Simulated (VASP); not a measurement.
# Sn16Se16F (a cell with a defect) in VASP: single point with PBE

Aim: the single point of Sn16Se16F (a cell with a defect) with PBE.

All numbers are computed with VASP 6.6.1; they aren't measurements. Logs are shortened: lines on timing, memory, paths and dates and some standing lists are left out, and cuts for length are marked.

### 1 The cell of the first run

The cell holds a defect, 33 atoms: a = 11.812 Å, b = 8.416 Å, c = 9.117 Å, α = 90.00°, β = 90.00°, γ = 90.00°.

### 2 Single point, PBE, collinear spin

Input file INCAR:

```
SYSTEM = Sn16Se16F
  ALGO = Normal
  EDIFF = 1E-6
  ENCUT = 520
  GGA = PE
  GGA_COMPAT = .FALSE.
  ISIF = 2
  ISMEAR = -1
  ISPIN = 2
  LASPH = .TRUE.
  LCHARG = .FALSE.
  LORBIT = 11
  LREAL = Auto
  LWAVE = .FALSE.
  MAGMOM = 0 0.09 0.01 0 0 0 0 0 0 0 0 0 0 0.02 0 0.04 0.17 0.08 0 0.05 0 0 0.02 0 0.01 0 0 0.02 0.06 0 0.04 0.06 0.03
  NBANDS = 190
  NELM = 200
  NUPDOWN = 1.0
  PREC = Accurate
  SIGMA = 0.01
```

Input file KPOINTS:

```
Automatic mesh
0
Gamma
  1 1 1
  0.25 0.25 0.25
```

Input file POSCAR:

```
Sn16Se16F
1.0
   11.8119576400      0.0000000000      0.0000000000
    0.0000000000      8.4159687000      0.0000000000
    0.0000000000      0.0000000000      9.1172328900
Sn Se F
16 16 1
Direct
    0.6155888991      0.3557033191      0.1719947290
    0.8709731539      0.1038443739      0.4185686651
    0.3698389491      0.1361404778      0.3237052333
    0.1527846658      0.3954154440      0.0998455355
    0.6248098093      0.3511652794      0.6713923044
    0.8809654858      0.1109641722      0.9277313744
    0.3879414522      0.1280355285      0.8124439827
    0.1280278889      0.3932940007      0.5793458458
    0.6201668871      0.8479145128      0.1703724166
    0.8781537588      0.6052522510      0.4254205247
    0.3731462755      0.6364726618      0.3278199686
    0.1166866697      0.8969326371      0.0667749752
    0.6192650044      0.8585940915      0.6722508983
    0.8731599210      0.6050383719      0.9255486946
    0.3737730133      0.6559955481      0.8040636988
    0.1182021679      0.8954233634      0.5779105419
    0.1191321577      0.1304756516      0.2847395730
    0.6339691716      0.0898330337      0.4545290276
    0.3748509887      0.3971169712     -0.0147624835
    0.8524339747      0.3540415971      0.2196803596
    0.1507472389      0.1479494571      0.7795552758
    0.6461252430      0.0969452275      0.9720212379
    0.3667055142      0.4291280218      0.5689947885
    0.8637507271      0.3427826437      0.7105428893
    0.1326176446      0.6680528648      0.2805273300
    0.6431666309      0.6001690572      0.4710394099
    0.3550487673      0.9253462409      0.0526508433
    0.8551899954      0.8400845169      0.2111820575
    0.1339315673      0.6513168235      0.7872838269
    0.6391633995      0.5873480732      0.9539410811
    0.3504576571      0.8929481879      0.5293031404
    0.8546091433      0.8543390852      0.7246698729
    0.2808834997      0.3890654917      0.2747779979
```

Potentials or basis: VASP PAW PBE potentials, release 64 (Sn_d, Se, F).

Command:

```bash
> cat potpaw_PBE.64/Sn_d/POTCAR potpaw_PBE.64/Se/POTCAR potpaw_PBE.64/F/POTCAR > POTCAR
> mpirun -np 1 vasp_std > vasp.out
```

OUTCAR:

```text
SYSTEM = Sn16Se16F
   EDIFF = 1E-6
   ENCUT = 520
   GGA = PE
   ISIF = 2
   ISMEAR = -1
   ISPIN = 2
   LASPH = .TRUE.
   LORBIT = 11
   LREAL = Auto
   NELM = 200
   NUPDOWN = 1.0
   PREC = Accurate

 ion  position               nearest neighbor table
   1  0.616  0.356  0.172-  30 2.80  20 2.83  22 2.86   3 3.71
   2  0.871  0.104  0.419-  20 2.79  18 2.82  28 2.92  17 3.18  16 3.70
   3  0.370  0.136  0.324-  33 2.42  31 2.78  17 2.98  27 3.05   1 3.71
   4  0.153  0.395  0.100-  33 2.20  17 2.82  19 2.82  25 2.83
   5  0.625  0.351  0.671-  26 2.79  24 2.85  18 2.96  23 3.26  30 3.26   7 3.61
   6  0.881  0.111  0.928-  24 2.79  22 2.81  32 2.86  12 3.55
   7  0.388  0.128  0.812-  19 2.76  27 2.80  21 2.82   5 3.61
   8  0.128  0.393  0.579-  21 2.77  23 2.84  29 2.88  10 3.72
   9  0.620  0.848  0.170-  22 2.79  28 2.80  30 2.96  11 3.71
  10  0.878  0.605  0.425-  28 2.79  26 2.81  20 2.84   8 3.72
  11  0.373  0.636  0.328-  33 2.40  23 2.81  31 2.85  25 2.89   9 3.71
  12  0.117  0.897  0.067-  25 2.75  17 2.80  27 2.83   6 3.55
  13  0.619  0.859  0.672-  18 2.79  32 2.82  26 2.86  15 3.57
  14  0.873  0.605  0.926-  30 2.78  32 2.79  24 2.95
  15  0.374  0.656  0.804-  19 2.73  29 2.84  23 2.87  27 3.21  31 3.21  13 3.57
  16  0.118  0.895  0.578-  31 2.78  29 2.81  21 2.84   2 3.70
  17  0.119  0.130  0.285-  12 2.80   4 2.82   3 2.98   2 3.18
  18  0.634  0.090  0.455-  13 2.79   2 2.82   5 2.96
  19  0.375  0.397  0.985-  15 2.73   7 2.76   4 2.82
  20  0.852  0.354  0.220-   2 2.79   1 2.83  10 2.84
  21  0.151  0.148  0.780-   8 2.77   7 2.82  16 2.84
  22  0.646  0.097  0.972-   9 2.79   6 2.81   1 2.86
  23  0.367  0.429  0.569-  11 2.81   8 2.84  15 2.87   5 3.26
  24  0.864  0.343  0.711-   6 2.79   5 2.85  14 2.95
  25  0.133  0.668  0.281-  12 2.75   4 2.83  11 2.89
  26  0.643  0.600  0.471-   5 2.79  10 2.81  13 2.86
  27  0.355  0.925  0.053-   7 2.80  12 2.83   3 3.05  15 3.21
  28  0.855  0.840  0.211-  10 2.79   9 2.80   2 2.92
  29  0.134  0.651  0.787-  16 2.81  15 2.84   8 2.88
  30  0.639  0.587  0.954-  14 2.78   1 2.80   9 2.96   5 3.26
  31  0.350  0.893  0.529-  16 2.78   3 2.78  11 2.85  15 3.21
  32  0.855  0.854  0.725-  14 2.79  13 2.82   6 2.86
  33  0.281  0.389  0.275-   4 2.20  11 2.40   3 2.42

  LATTYP: Found a simple orthorhombic cell.
 ALAT       =     8.4159687000
 B/A-ratio  =     1.0833254275
 C/A-ratio  =     1.4035172968

  Lattice vectors:

 A1 = (   0.0000000000,   8.4159687000,   0.0000000000)
 A2 = (   0.0000000000,   0.0000000000,   9.1172328900)
 A3 = (  11.8119576400,   0.0000000000,   0.0000000000)

Analysis of symmetry for initial positions (statically):
=====================================================================
 Subroutine PRICEL returns:
 Original cell was already a primitive cell.

 Routine SETGRP: Setting up the symmetry group for a
 simple orthorhombic supercell.

 Subroutine GETGRP returns: Found  1 space group operations
 (whereof  1 operations were pure point group operations)
 out of a pool of  8 trial point group operations.

The static configuration has the point symmetry C_1 .

Analysis of symmetry for dynamics (positions and initial velocities):
=====================================================================
 Subroutine PRICEL returns:
 Original cell was already a primitive cell.

 Routine SETGRP: Setting up the symmetry group for a
 simple orthorhombic supercell.

 Subroutine GETGRP returns: Found  1 space group operations
 (whereof  1 operations were pure point group operations)
 out of a pool of  8 trial point group operations.

The dynamic configuration has the point symmetry C_1 .

Analysis of structural, dynamic, and magnetic symmetry:
=====================================================================
 Subroutine PRICEL returns:
 Original cell was already a primitive cell.

 Routine SETGRP: Setting up the symmetry group for a
 simple orthorhombic supercell.

 Subroutine GETGRP returns: Found  1 space group operations
 (whereof  1 operations were pure point group operations)
 out of a pool of  8 trial point group operations.

The overall configuration has the point symmetry C_1 .
[... 123 lines left out ...]
   number of dos      NEDOS =    301   number of ions     NIONS =     33
   total plane-waves  NPLWV = 403200
   dimension x,y,z NGX =    90 NGY =   64 NGZ =   70
   dimension x,y,z NGXF=   180 NGYF=  128 NGZF=  140
   ions per type =              16  16   1
   NGX,Y,Z   is equivalent  to a cutoff of  12.67, 12.64, 12.76 a.u.
   NGXF,Y,Z  is equivalent  to a cutoff of  25.33, 25.28, 25.53 a.u.
 SYSTEM =  Sn16Se16F
   PREC   = accura    normal or accurate (medium, high low for compatibility)
   ISTART =      0    job   : 0-new  1-cont  2-samecut
   ICHARG =      2    charge: 1-file 2-atom 10-const
   ISPIN  =      2    spin polarized calculation?
   LNONCOLLINEAR =      F non collinear calculations
   LSORBIT =      F    spin-orbit coupling
   LASPH  =      T    aspherical Exc in radial PAW
   ENCUT  =  520.0 eV  38.22 Ry    6.18 a.u.  21.96 15.65 16.95*2*pi/ulx,y,z
   NELM   =    200;   NELMIN=  2; NELMDL= -5     # of ELM steps
   EDIFF  = 0.1E-05   stopping-criterion for ELM
   LREAL  =      T    real-space projection
   EDIFFG = 0.1E-04   stopping-criterion for IOM
   NSW    =      0    number of steps for IOM
   IBRION =     -1    ionic relax: 0-MD 1-quasi-New 2-CG
   NFREE  =      0    steps in history (QN), initial steepest desc. (CG)
   ISIF   =      2    stress and relaxation
   ISYM   =      2    0-nonsym 1-usesym 2-fastsym
   POTIM  = 0.5000    time-step for ionic-motion
   TEBEG  =    0.0;   TEEND  =   0.0 temperature during run
   PSTRESS=    0.0 pullay stress
   NELECT =     327.0000    total number of electrons
   NUPDOWN=       1.0000    fix difference up-down
   EMIN   =  10.00;   EMAX   =-10.00  energy-range for DOS
   EFERMI =   0.00;   METHOD = LEGACY
   ISMEAR =    -1;   SIGMA  =   0.01  broadening in eV -4-tet -1-fermi 0-gaus
   EFERMI_NEDOS =   21; number of points for ismear=-14 and -15
   IALGO  =     38    algorithm
   IMIX   =      4    mixing-type and parameters
     AMIX     =   0.40;   BMIX     =  1.00
     AMIX_MAG =   1.60;   BMIX_MAG =  1.00
  volume/ion in A,a.u.               =      27.46       185.34
  Fermi-wavevector in a.u.,A,eV,Ry     =   1.165452  2.202385 18.480500  1.358278
  Thomas-Fermi vector in A             =   2.301978
   LORBIT       =     11    0 simple, 1 ext, 2 COOP (PROOUT), +10 PAW based schemes
   GGA     = PE    functional components
   LHFCALC =     F    Hartree Fock is set to
   AEXX    =    0.0000 exact exchange contribution
   IVDW    =     0    specifies the selected vdW correction
   LEPSILON=     F    determine dielectric tensor
   LRPA    =     F    only Hartree local field effects (RPA)
 spin polarized calculation
  energy-cutoff  :      520.00
  volume of cell :      906.34
 maximum number of plane-waves:     24409
 NGX is ok and might be reduce to    90
   NGX = 43   NGY = 31   NGZ = 33

 number of electron     327.0000013 magnetization       1.0000063

 Free energy of the ion-electron system (eV)
  ---------------------------------------------------
  ext. energy  EPLUGINS =         0.00000000
  ---------------------------------------------------
  free energy    TOTEN  =      -134.56603949 eV

  energy without entropy =     -134.56339931  energy(sigma->0) =     -134.56471940

 E-fermi :   4.7163     XC(G=0):  -9.4621

 val. band max:        4.8214347932   @ k =  -0.2500  -0.2500   0.2500
 cond. band min:       4.7341961916   @ k =  -0.2500   0.2500  -0.2500
 fundamental gap:     -0.0872386017
 Fermi energy:         5.0575068857

 spin component 1

 k-point     1 :       0.2500    0.2500    0.2500
  band No.  band energies     occupation
      1     -19.0678      1.00000
      2     -16.5987      1.00000
      3     -16.5818      1.00000
      4     -16.5680      1.00000
      5     -16.5538      1.00000
      6     -16.5403      1.00000
[... 701 lines left out ...]
    174       6.9261      0.00000
    175       7.0188      0.00000
 Fermi energy:         4.7162911046

 spin component 2

 k-point     1 :       0.2500    0.2500    0.2500
  band No.  band energies     occupation
      1     -19.0609      1.00000
      2     -16.5932      1.00000
      3     -16.5763      1.00000
      4     -16.5614      1.00000
      5     -16.5470      1.00000
      6     -16.5332      1.00000
[... 701 lines left out ...]
    174       6.9448      0.00000
    175       7.0353      0.00000
 [bands above 175 left out]

------------------------ aborting loop because EDIFF is reached ----------------------------------------

  FORCE on cell =-STRESS in cart. coord.  units (eV):
  Direction    XX          YY          ZZ          XY          YZ          ZX
  --------------------------------------------------------------------------------------
  -------------------------------------------------------------------------------------
  Total        1.8171975      4.0523804      4.9321270     -0.4631992     -3.9624202     -0.2769941
  in kB        3.2123560      7.1636068      8.7187815     -0.8188217     -7.0045796     -0.4896571
  external PRESSURE =       6.3649148 kB  Pullay stress =       0.0000000 kB

 VOLUME and BASIS-vectors are now :
 -----------------------------------------------------------------------------
  energy-cutoff  :      520.00
  volume of cell :      906.34
      direct lattice vectors                 reciprocal lattice vectors
    11.811957640  0.000000000  0.000000000     0.084659972  0.000000000  0.000000000
     0.000000000  8.415968700  0.000000000     0.000000000  0.118821735  0.000000000
     0.000000000  0.000000000  9.117232890     0.000000000  0.000000000  0.109682402

 POSITION                                       TOTAL-FORCE (eV/Angst)
 -----------------------------------------------------------------------------------
      7.27131      2.99359      1.56812         0.003185     -0.086509     -0.009145
     10.28790      0.87395      3.81619         0.022332     -0.090333      0.009615
      4.36852      1.14575      2.95130        -0.128793     -0.109088     -0.136155
      1.80469      3.32780      0.91032        -0.301205      0.025760     -0.323866
      7.38023      2.95540      6.12124         0.056511     -0.082913      0.004794
     10.40593      0.93387      8.45834        -0.004361     -0.119193      0.013527
[... 25 lines left out ...]
     10.09461      7.19009      6.60698        -0.058612      0.067658     -0.096885
      3.31778      3.27436      2.50521         0.129722     -0.019831      0.154434
 -----------------------------------------------------------------------------------
    total drift:                               -0.035758     -0.041220     -0.021433

  FREE ENERGIE OF THE ION-ELECTRON SYSTEM (eV)
  ---------------------------------------------------
  free  energy   TOTEN  =      -134.5660394900 eV

  energy  without entropy=     -134.5633993127  energy(sigma->0) =     -134.56471940

 total charge

# of ion       s       p       d       tot
------------------------------------------
    1        1.353   0.718   9.986  12.056
    2        1.360   0.708   9.988  12.056
    3        1.379   0.635   9.988  12.003
    4        1.331   0.717  10.008  12.056
    5        1.363   0.700   9.986  12.048
    6        1.353   0.723   9.986  12.062
[... 25 lines left out ...]
   32        1.473   2.306   0.022   3.800
   33        1.754   4.339   0.000   6.092
--------------------------------------------------
tot         46.983  52.703 160.202 259.888

 magnetization (x)

# of ion       s       p       d       tot
------------------------------------------
    1        0.006   0.001   0.000   0.007
    2        0.008   0.003   0.000   0.011
    3        0.016   0.003   0.001   0.020
    4        0.027   0.015   0.001   0.043
    5        0.006   0.002   0.000   0.008
    6        0.004   0.001   0.000   0.005
[... 25 lines left out ...]
   32        0.001   0.021   0.000   0.022
   33        0.000   0.004   0.000   0.004
--------------------------------------------------
tot          0.176   0.481   0.013   0.670
```

It took 84 min on 1 thread of Intel Xeon 8259CL, shared host; peak memory 1.6 GiB.

Results:

```yaml
Free_energy: -134.5660 eV
Pressure: 0.6 GPa
Largest_force: 0.443 eV/Å
Net_moment: 1.00 μB per cell
Site_moments: Sn +0.01, +0.02, +0.04, +0.00, +0.03 (each value once); Se +0.07, +0.02, +0.04, +0.01, +0.05 (each value once); F +0.00 μB
Valence_electrons_inside_the_program's_atomic_spheres: Sn 12.06, 12.00, 12.05, 12.08, 12.04, 12.07 (each value once); Se 3.80, 3.83, 3.81, 3.79 (each value once); F 6.09
```

Forces on the atoms (eV/Å):
```
Sn   0.003 -0.087 -0.009
Sn   0.022 -0.090  0.010
Sn  -0.129 -0.109 -0.136
Sn  -0.301  0.026 -0.324
Sn   0.057 -0.083  0.005
Sn  -0.004 -0.119  0.014
Sn  -0.058  0.144  0.007
Sn   0.067  0.144  0.075
Sn   0.056 -0.078  0.003
Sn   0.012 -0.072  0.004
Sn  -0.054  0.072 -0.029
Sn   0.057  0.066  0.071
Sn   0.042 -0.093  0.044
Sn   0.032 -0.130  0.002
Sn  -0.120 -0.107  0.040
Sn  -0.127  0.031 -0.114
Se   0.162 -0.129  0.135
Se   0.002  0.185  0.042
Se   0.103 -0.017 -0.014
Se  -0.063  0.039 -0.061
Se  -0.021 -0.044  0.002
Se   0.038  0.170  0.020
Se  -0.018 -0.143 -0.010
Se  -0.078  0.148  0.004
Se   0.087  0.018  0.075
Se   0.048  0.117  0.013
Se  -0.031 -0.126 -0.069
Se  -0.118  0.155  0.017
Se   0.160 -0.133  0.004
Se   0.067  0.221  0.094
Se   0.036 -0.024  0.030
Se  -0.059  0.068 -0.097
F    0.130 -0.020  0.154
```

Stress tensor (GPa, compression positive):
```
 0.32 -0.08 -0.05
-0.08  0.72 -0.70
-0.05 -0.70  0.87
```

Caveat: the k points lie up to 0.37 Å⁻¹ apart; spin-orbit coupling is left out, which moves the levels of the heavy elements; the total moment is fixed, so each spin has its own Fermi level and the state may be an excited one.
